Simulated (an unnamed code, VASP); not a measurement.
# MoCl6 in two plane-wave programs, part 2 of 2

Aim: how closely do two programs agree when they are given the same cell, functional and k mesh? The cell is taken from a series of runs on this material, whose earlier steps may have relaxed, scaled, displaced or heated it; both programs get it as it stands.

VASP 6.6.1 and the unnamed code.

So far. Step 2 (VASP: single point, r2SCAN with rVV10): The run ends at a pressure of -0.35 GPa, with forces up to 0.029 eV/Å.

### 3. The unnamed code: single point, r2SCAN with rVV10

Level of this step: the unnamed code beside VASP: Kohn-Sham DFT, plane waves, r2SCAN with rVV10 (unnamed code).

Unnamed-code runs on PAW files that the input asks for by source.

The same cell, functional and mesh now go to the unnamed code, which takes its cutoff from its data sets.

input.yaml

```yaml
crystal:
  lattice:
    - [6.1734763146, 0.0, 0.0]
    - [-3.0867381573, 5.3463873181, 0.0]
    - [0.0, 0.0, 8.66591942]
  atoms:
    - { symbol: Mo, position: [0.0, 0.0, 0.5] }
    - { symbol: Cl, position: [0.30360714, 0.30360714, 0.347195277] }
    - { symbol: Cl, position: [1.0, 0.69639286, 0.347195277] }
    - { symbol: Cl, position: [0.69639286, 0.0, 0.347195277] }
    - { symbol: Cl, position: [1.0, 0.30360714, 0.652804723] }
    - { symbol: Cl, position: [0.30360714, 0.0, 0.652804723] }
    - { symbol: Cl, position: [0.69639286, 0.69639286, 0.652804723] }
kpoints:
  mp_grid: { grid: [6, 6, 4] }
hamiltonian:
  xc: r2scan
  pseudopotentials: { kind: paw, source: dft }
  dispersion: rvv10
scf:
  occupations: { method: fixed }
  n_extra_bands: 6
  lower_state_search: "off"
  convergence: { dr2_threshold: 1.0e-09 }
output:
  eigenvalues: true
```

Command:

```console
$ dft run input.yaml --threads 4 --pin off --max-ram 18432MiB --backend cpu --events-out ev --progress --plain --runs-dir out
```

Numbers of over 12 decimals in the logs are rounded to 6 here.

Log:

```text
scf.n_extra_bands = 6 over 28 filled bands (N_el = 56.0): the run solves 34 bands
Engine: dft, aarch64-unknown-linux-gnu
Pseudopotentials: kind: paw
Pseudopotential: Mo, paw, valence charge 14, recommended cutoff 500 eV (normal), Mo.paw
Pseudopotential: Cl, paw, valence charge 7, recommended cutoff 660 eV (normal), Cl.paw
Functional definition: r2SCAN+rVV10
  parameter k0 = 0.174
  parameter k1 = 0.065
  parameter a1 = 4.9479
  exchange = r2scan_x(k0 = k0, k1 = k1, a1 = a1)
  correlation = r2scan_c + rvv10(11.95, 0.0093)
Crystal: 7 atoms, lattice volume = 286.026 Å³
Basis set: ecut = 660 eV, 10987 PW (Γ), exchange–correlation on 240×240×360 points (64 copies of the dense FFT grid, shifted against one another)
Bands: 34, of which v1, the nominal top of the filled ones, is band 28 counted from 1 (27 counted from 0)
Symmetry: 12 space group operations
Space group: P-31m (ITA 162), of the structure as read, at distance tolerance 6.6e-5 Å
k-points: 24 of 144
Non-local potential: Mo, projectors of the file, l = 0: 3, l = 1: 3, l = 2: 2, l = 3: 2
Non-local potential: Cl, projectors of the file, l = 0: 2, l = 1: 2, l = 2: 2, l = 3: 1
PAW form: soft (Blöchl's): semilocal exchange-correlation on the pseudo side does not see the compensation charge
rVV10 density: all electrons in the spheres
PAW frozen core: Mo, regenerated for the run's functional (the file was generated under x = pbe(κ = 0.804, μ = 0.219515), c = pbe(β = 0.066725))
PAW frozen core: Cl, regenerated for the run's functional (the file was generated under x = pbe(κ = 0.804, μ = 0.219515), c = pbe(β = 0.066725))
PAW one-centre angular grid: Mo, 590 points (default); XC on 203 of its mesh's 507 points in the sphere
PAW one-centre angular grid: Cl, 302 points (default); XC on 160 Gauss nodes
Initial density: superposition of atomic densities (neutral atoms: chi_scale 0, normalization atom)
Initial wavefunctions: pseudopotential atomic-orbital guess
Functional: x = r2scan, c = r2scan + rvv10(b = 11.95, C = 0.0093); τ floored in thin density (d = 2e-4 eV/Å³)
SCF iter   1: F=-11448.654201 eV  HF=-11475.305118 eV  |F-HF|=2.67e1  |Δ(HF+E_count)|=         —  Δρ=6.87e-2  dr2=2.97e1  dr2_τ=2.91e0  ethr=3.10e-3  ⟨swp⟩=5.8  Hψ=3699  notcnv=0  defer=71
preconditioner: auto → Resta (q_TF=auto, 2.079 Å⁻¹)  ε∞=3.0  [insulator: Δε(μ)=4.295 eV  Ē_g=10.756 eV  n_scr=40 (ndim 8)  ℏωp=15.2 eV  f_vac=0.348  ε∞_Penn≈3.0  vacuum switching on, ρ_ref=8.4e-3 e/Å³]
SCF iter   2: F=-11448.722141 eV  HF=-11471.810160 eV  |F-HF|=2.31e1  |Δ(HF+E_count)|=    3.49e0  Δρ=5.66e-2  dr2=2.46e1  dr2_τ=8.59e0  ethr=3.10e-3  ⟨swp⟩=5.0  Hψ=3002  notcnv=0  defer=72
SCF iter   3: F=-11467.945966 eV  HF=-11469.618974 eV  |F-HF|=1.67e0  |Δ(HF+E_count)|=    2.19e0  Δρ=2.21e-2  dr2=2.11e0  dr2_τ=2.04e-1  ethr=3.10e-3  ⟨swp⟩=4.0  Hψ=2088  notcnv=0  defer=72
SCF iter   4: F=-11465.629230 eV  HF=-11469.888704 eV  |F-HF|=4.26e0  |Δ(HF+E_count)|=   2.70e-1  Δρ=2.61e-2  dr2=4.53e0  dr2_τ=8.36e-1  ethr=3.10e-3  ⟨swp⟩=3.0  Hψ=1968  notcnv=0  defer=72
SCF iter   5: F=-11468.608159 eV  HF=-11469.427622 eV  |F-HF|=8.19e-1  |Δ(HF+E_count)|=   4.61e-1  Δρ=1.15e-2  dr2=8.79e-1  dr2_τ=1.37e-2  ethr=3.10e-3  ⟨swp⟩=3.0  Hψ=1244  notcnv=0  defer=76
SCF iter   6: F=-11469.300897 eV  HF=-11469.318559 eV  |F-HF|=1.77e-2  |Δ(HF+E_count)|=   1.09e-1  Δρ=1.85e-3  dr2=1.93e-2  dr2_τ=1.14e-4  ethr=1.57e-3  ⟨swp⟩=3.0  Hψ=1024  notcnv=0  defer=76
SCF iter   7: F=-11469.318605 eV  HF=-11469.318722 eV  |F-HF|=1.17e-4  |Δ(HF+E_count)|=   1.63e-4  Δρ=1.77e-4  dr2=1.87e-4  dr2_τ=5.54e-5  ethr=3.45e-5  ⟨swp⟩=3.0  Hψ=2070  notcnv=0  defer=93
SCF iter   8: F=-11469.318715 eV  HF=-11469.318728 eV  |F-HF|=1.34e-5  |Δ(HF+E_count)|=   6.36e-6  Δρ=4.97e-5  dr2=1.93e-5  dr2_τ=4.04e-6  ethr=3.34e-7  ⟨swp⟩=2.2  Hψ=1255  notcnv=0  defer=93
SCF iter   9: F=-11469.318726 eV  HF=-11469.318733 eV  |F-HF|=6.64e-6  |Δ(HF+E_count)|=   4.53e-6  Δρ=3.15e-5  dr2=7.87e-6  dr2_τ=3.83e-7  ethr=3.45e-8  ⟨swp⟩=1.0  Hψ=888  notcnv=0  defer=76
SCF iter  10: F=-11469.318718 eV  HF=-11469.318719 eV  |F-HF|=2.37e-7  |Δ(HF+E_count)|=   1.43e-5  Δρ=7.10e-6  dr2=3.00e-7  dr2_τ=1.20e-8  ethr=1.41e-8  ⟨swp⟩=1.0  Hψ=888  notcnv=0  defer=54
SCF iter  11: F=-11469.318501 eV  HF=-11469.318501 eV  |F-HF|=9.46e-9  |Δ(HF+E_count)|=   2.18e-4  Δρ=1.81e-6  dr2=1.32e-8  dr2_τ=1.16e-9  ethr=5.36e-10  ⟨swp⟩=2.5  Hψ=1361  notcnv=0  defer=24
SCF iter  12: F=-11469.318501 eV  HF=-11469.318501 eV  |F-HF|=7.90e-9  |Δ(HF+E_count)|=   1.62e-9  Δρ=1.16e-6  dr2=9.66e-9  dr2_τ=8.69e-10  ethr=2.36e-11  ⟨swp⟩=3.5  Hψ=1863  notcnv=0  defer=24
SCF iter  13: F=-11469.318501 eV  HF=-11469.318501 eV  |F-HF|=2.21e-9  |Δ(HF+E_count)|=   1.99e-9  Δρ=6.09e-7  dr2=2.70e-9  dr2_τ=2.44e-11  ethr=1.73e-11  ⟨swp⟩=1.0  Hψ=792  notcnv=0  defer=24
SCF iter  14: F=-11469.318501 eV  HF=-11469.318501 eV  |F-HF|=1.82e-11  |Δ(HF+E_count)|=  4.27e-10  Δρ=8.40e-8  dr2=3.98e-11  dr2_τ=3.15e-12  ethr=1.79e-12  ⟨swp⟩=13.5  Hψ=3705  notcnv=0
SCF 1 converged in 14 iterations: F = -11469.318501 eV  dr2 = 3.98e-11
  greatest PAW one-centre occupation: 0.987 electrons in one spin orbital (limit 2), on the Mo atom at site 0 (counted from 0), in its partial waves of l = 0
SCF converged after 14 iterations
Free energy (F): -11469.318501 eV
Harris-Foulkes:  -11469.318501 eV  (|F-HF|=1.82e-11)
Internal energy: -11469.318501 eV  (E = F + TS)
E sigma→0 (E₀):  -11469.318501 eV
Fermi energy:    -1.847258 eV
--- Per-component energies (eV) ---
  E_band       = -690.752577
  E_kinetic    = 1496.569594
  E_local      = -6870.199403  (includes V_loc(G=0)·N_el)
  E_nonlocal   = 547.871500
  E_hartree    = 2611.431814
  E_xc         = -1017.285733
  E_vxc        = -1120.891208  (∫ρ·V_xc dr)
  E_paw        = -6977.105394  (= ΣΔE_a)
  E_vpaw       = -27.591312  (= ΣTr[D̂ρ^β])
  E_aug_tail   = 0.000085  (compensation charges beyond the density's cutoff)
  E_vtau       = 60.624953  (kinetic-family band-sum trace: ∫τ·v_τ [+ j·A + Jᵃ·Aᵃ] dr)
  E_ewald      = -1259.560723
  E_core_change = -1.040240  (= ΣΔE_core)
  E_smearing   = -0.000000  (= −TS)
  E_closure    = 0.000000  (closes the sum)
  Σ components = -11469.318501   (vs F -11469.318501, Δ=0.00e0)
--- Band table (eV; the first three rows and the last of 24) ---
  k-point 0: bands = [... 24 lower, -2.0445, -2.0445, -2.0392, -2.0392, -0.4475, -0.1806, -0.1806, 2.9693, ... 2 higher]
  k-point 1: bands = [... 24 lower, -2.0446, -2.0446, -2.0392, -2.0392, -0.4406, -0.1815, -0.1815, 2.9733, ... 2 higher]
  k-point 2: bands = [... 24 lower, -2.0447, -2.0447, -2.0393, -2.0393, -0.4337, -0.1824, -0.1824, 2.9773, ... 2 higher]
  k-point 23: bands = [... 24 lower, -2.5028, -2.0459, -2.0459, -1.8474, -0.2206, -0.2206, -0.1495, 2.9115, ... 2 higher]
```

The job ended after 42 s (4 threads of Arm Neoverse V1, shared host; peak memory 2.3 GiB).

### 4. Differences

Known differences besides the potentials themselves: VASP keeps PBE cores, the unnamed code makes them for the functional; fixed occupations in the unnamed code, narrow Gaussian smearing in VASP; the cutoff is 660 eV in the unnamed code and 440 eV in VASP. Total energies have different zeros and are not compared.

Both answers:

```csv
quantity,unnamed code,VASP,difference
gap on the k mesh (eV),1.362,1.381,-0.019
```

A gap on the mesh is an upper bound, since the band edges may lie between its points.

### 5. The unnamed code: single point, r2SCAN with D4

With cell and atoms fixed, the geometry can't cause a difference; cores, projectors, grids and the points listed under the comparison can.

The cell is taken from a series of runs on this material, whose earlier steps may have relaxed, scaled, displaced or heated it; both programs get it as it stands.

Edit input.yaml of step 3 so:

```diff
@@ -18,3 +18,3 @@
   pseudopotentials: { kind: paw, source: dft }
-  dispersion: rvv10
+  dispersion: d4
 scf:
```

Log:

```text
[...]
Crystal: 7 atoms, lattice volume = 286.026 Å³
Basis set: ecut = 660 eV, 10987 PW (Γ), exchange–correlation on 216×216×300 points (64 copies of the dense FFT grid, shifted against one another)
Bands: 34, of which v1, the nominal top of the filled ones, is band 28 counted from 1 (27 counted from 0)
Symmetry: 12 space group operations
[...]
k-points: 24 of 144
[...]
--- Band table (eV; the first three rows and the last of 24) ---
  k-point 0: bands = [... 24 lower, -2.0494, -2.0494, -2.0451, -2.0451, -0.4455, -0.1829, -0.1829, 2.9665, ... 2 higher]
  k-point 1: bands = [... 24 lower, -2.0495, -2.0495, -2.0452, -2.0452, -0.4390, -0.1838, -0.1838, 2.9701, ... 2 higher]
  k-point 2: bands = [... 24 lower, -2.0496, -2.0496, -2.0452, -2.0452, -0.4326, -0.1846, -0.1846, 2.9738, ... 2 higher]
  k-point 23: bands = [... 24 lower, -2.5067, -2.0504, -2.0504, -1.8536, -0.2220, -0.2220, -0.1513, 2.9117, ... 2 higher]
[key lines of the parts left out:]
SCF converged after 13 iterations
Free energy (F): -11475.336242 eV
Fermi energy:    -1.853480 eV
```

Wall time 22 s (4 threads of Arm Neoverse V1, shared host); peak memory 1.8 GiB.

### 6. VASP: single point, r2SCAN with D4

The same cell, functional and mesh now go to VASP, with its own data sets.

INCAR

```
SYSTEM = MoCl6
PREC = Accurate
ENCUT = 440
EDIFF = 1E-06
NELM = 120
ISMEAR = 0
SIGMA = 0.01
LREAL = .FALSE.
ALGO = Normal
METAGGA = R2SCAN
IVDW = 13
VDW_S6 = 1
VDW_S8 = 0.6018749
VDW_A1 = 0.51559235
VDW_A2 = 5.77342911
LASPH = .TRUE.
NBANDS = 35
LORBIT = 11
LWAVE = .FALSE.
LCHARG = .FALSE.
ISIF = 2
GGA_COMPAT = .FALSE.
EFERMI = MIDGAP
LMIXTAU = .TRUE.
KPAR = 2
```

POSCAR

```
MoCl6
1.0
    6.1734763146      0.0000000000      0.0000000000
   -3.0867381573      5.3463873181      0.0000000000
    0.0000000000      0.0000000000      8.6659194200
Mo Cl
1 6
Direct
    0.0000000000      0.0000000000      0.5000000000
    0.3036071400      0.3036071400      0.3471952770
    0.0000000000      0.6963928600      0.3471952770
    0.6963928600      0.0000000000      0.3471952770
    0.0000000000      0.3036071400      0.6528047230
    0.3036071400      0.0000000000      0.6528047230
    0.6963928600      0.6963928600      0.6528047230
```

KPOINTS

```
Automatic mesh
0
Gamma
6 6 4
0 0 0
```

PAW data sets: Mo_sv and Cl (PBE family, release 64).

Command:

```console
$ mpirun -np 2 vasp_std
```

Log:

```text
[banner, memory and clock lines left out]
running    2 mpi-ranks, on    1 nodes
[...]
[... a notice as in an earlier step ...]

 LDA part: xc-table for (None), standard interpolation
 POSCAR, INCAR and KPOINTS ok, starting setup
[...]
entering main loop
       N       E                     dE             d eps       ncg     rms          rms(c)
DAV:   1     0.348098142937E+03    0.34810E+03   -0.24999E+04  2064   0.118E+03
DAV:   2    -0.510754262083E+02   -0.39917E+03   -0.39263E+03  2296   0.258E+02
DAV:   3    -0.899751645139E+02   -0.38900E+02   -0.38715E+02  1936   0.836E+01
DAV:   4    -0.906313506417E+02   -0.65619E+00   -0.65439E+00  2063   0.124E+01
[...]
DAV:  20    -0.687136264452E+02   -0.28609E-04   -0.22133E-05  1698   0.384E-02    0.369E-03
DAV:  21    -0.687136378365E+02   -0.11391E-04   -0.43819E-06  1518   0.178E-02    0.178E-03
DAV:  22    -0.687136387303E+02   -0.89373E-06   -0.20022E-06  1286   0.111E-02
   1 F= -.69101800E+02 E0= -.69101800E+02  d E =0.000000E+00
```

From OUTCAR (step 6):

```text
  Edisp (eV):   -0.38816

  Total      -0.49221    -0.49221    -0.35560     0.00000     0.00000     0.00000
  in kB      -2.75715    -2.75715    -1.99189     0.00000     0.00000     0.00000
  external pressure =       -2.50 kB  Pullay stress =        0.00 kB

 POSITION                                       TOTAL-FORCE (eV/Angst)
 -----------------------------------------------------------------------------------
      0.00000      0.00000      4.33296         0.000000     -0.000000      0.000000
      0.93716      1.62320      3.00877         0.007124      0.012339     -0.005842
     -2.14958      3.72319      3.00877         0.007124     -0.012339     -0.005842
      4.29916      0.00000      3.00877        -0.014248     -0.000000     -0.005842
     -0.93716      1.62320      5.65715        -0.007124      0.012339      0.005842
      1.87431      0.00000      5.65715         0.014248     -0.000000      0.005842
      2.14958      3.72319      5.65715        -0.007124     -0.012339      0.005842
 -----------------------------------------------------------------------------------
    total drift:                               -0.000000      0.000000      0.000000

  FREE ENERGIE OF THE ION-ELECTRON SYSTEM (eV)
  ---------------------------------------------------
  free  energy   TOTEN  =       -69.1018004223 eV

  energy  without entropy=      -69.1018004223  energy(sigma->0) =      -69.10180042

[... 2 parts as in an earlier step ...]

[... 1 further part left out ...]
[key lines of the parts left out:]
E-fermi :  -2.2824
```

The run ends at a pressure of -0.25 GPa, with forces up to 0.015 eV/Å.

### 7. Differences

Compared:

| quantity | unnamed code | VASP | difference |
| --- | --- | --- | --- |
| gap on the k mesh (eV) | 1.370 | 1.389 | -0.019 |

A gap on the mesh is an upper bound, since the band edges may lie between its points.

### 8. Summary of results

```yaml
difference_in_gap_on_the_k_mesh_single_point_r2scan_with_rvv10: -0.019 eV
difference_in_gap_on_the_k_mesh_single_point_r2scan_with_d4: -0.019 eV
```

The difference in gap on the k mesh is -0.019 eV (single point, r2SCAN with rVV10), within the 0.08 eV picked in this series as the mark of a large difference. Such differences can come from data sets, numerical settings and the points named under the comparisons, not from the functional's error against experiment.

[Lines on the potential files, build, host, timing and source positions are cut from VASP's logs without a mark.]

[Logs are printed without paths, hosts, clocks, repeated set-up lines and the standing remarks that a program may print on its own settings, such as how far it seeks lower states.]

[Hosts, paths, dates, database ids (printed as entryN), source tags and the programs' standing remarks are cut or masked in the printed files.]

[VASP runs that did not converge can be left out without a line of their own.]
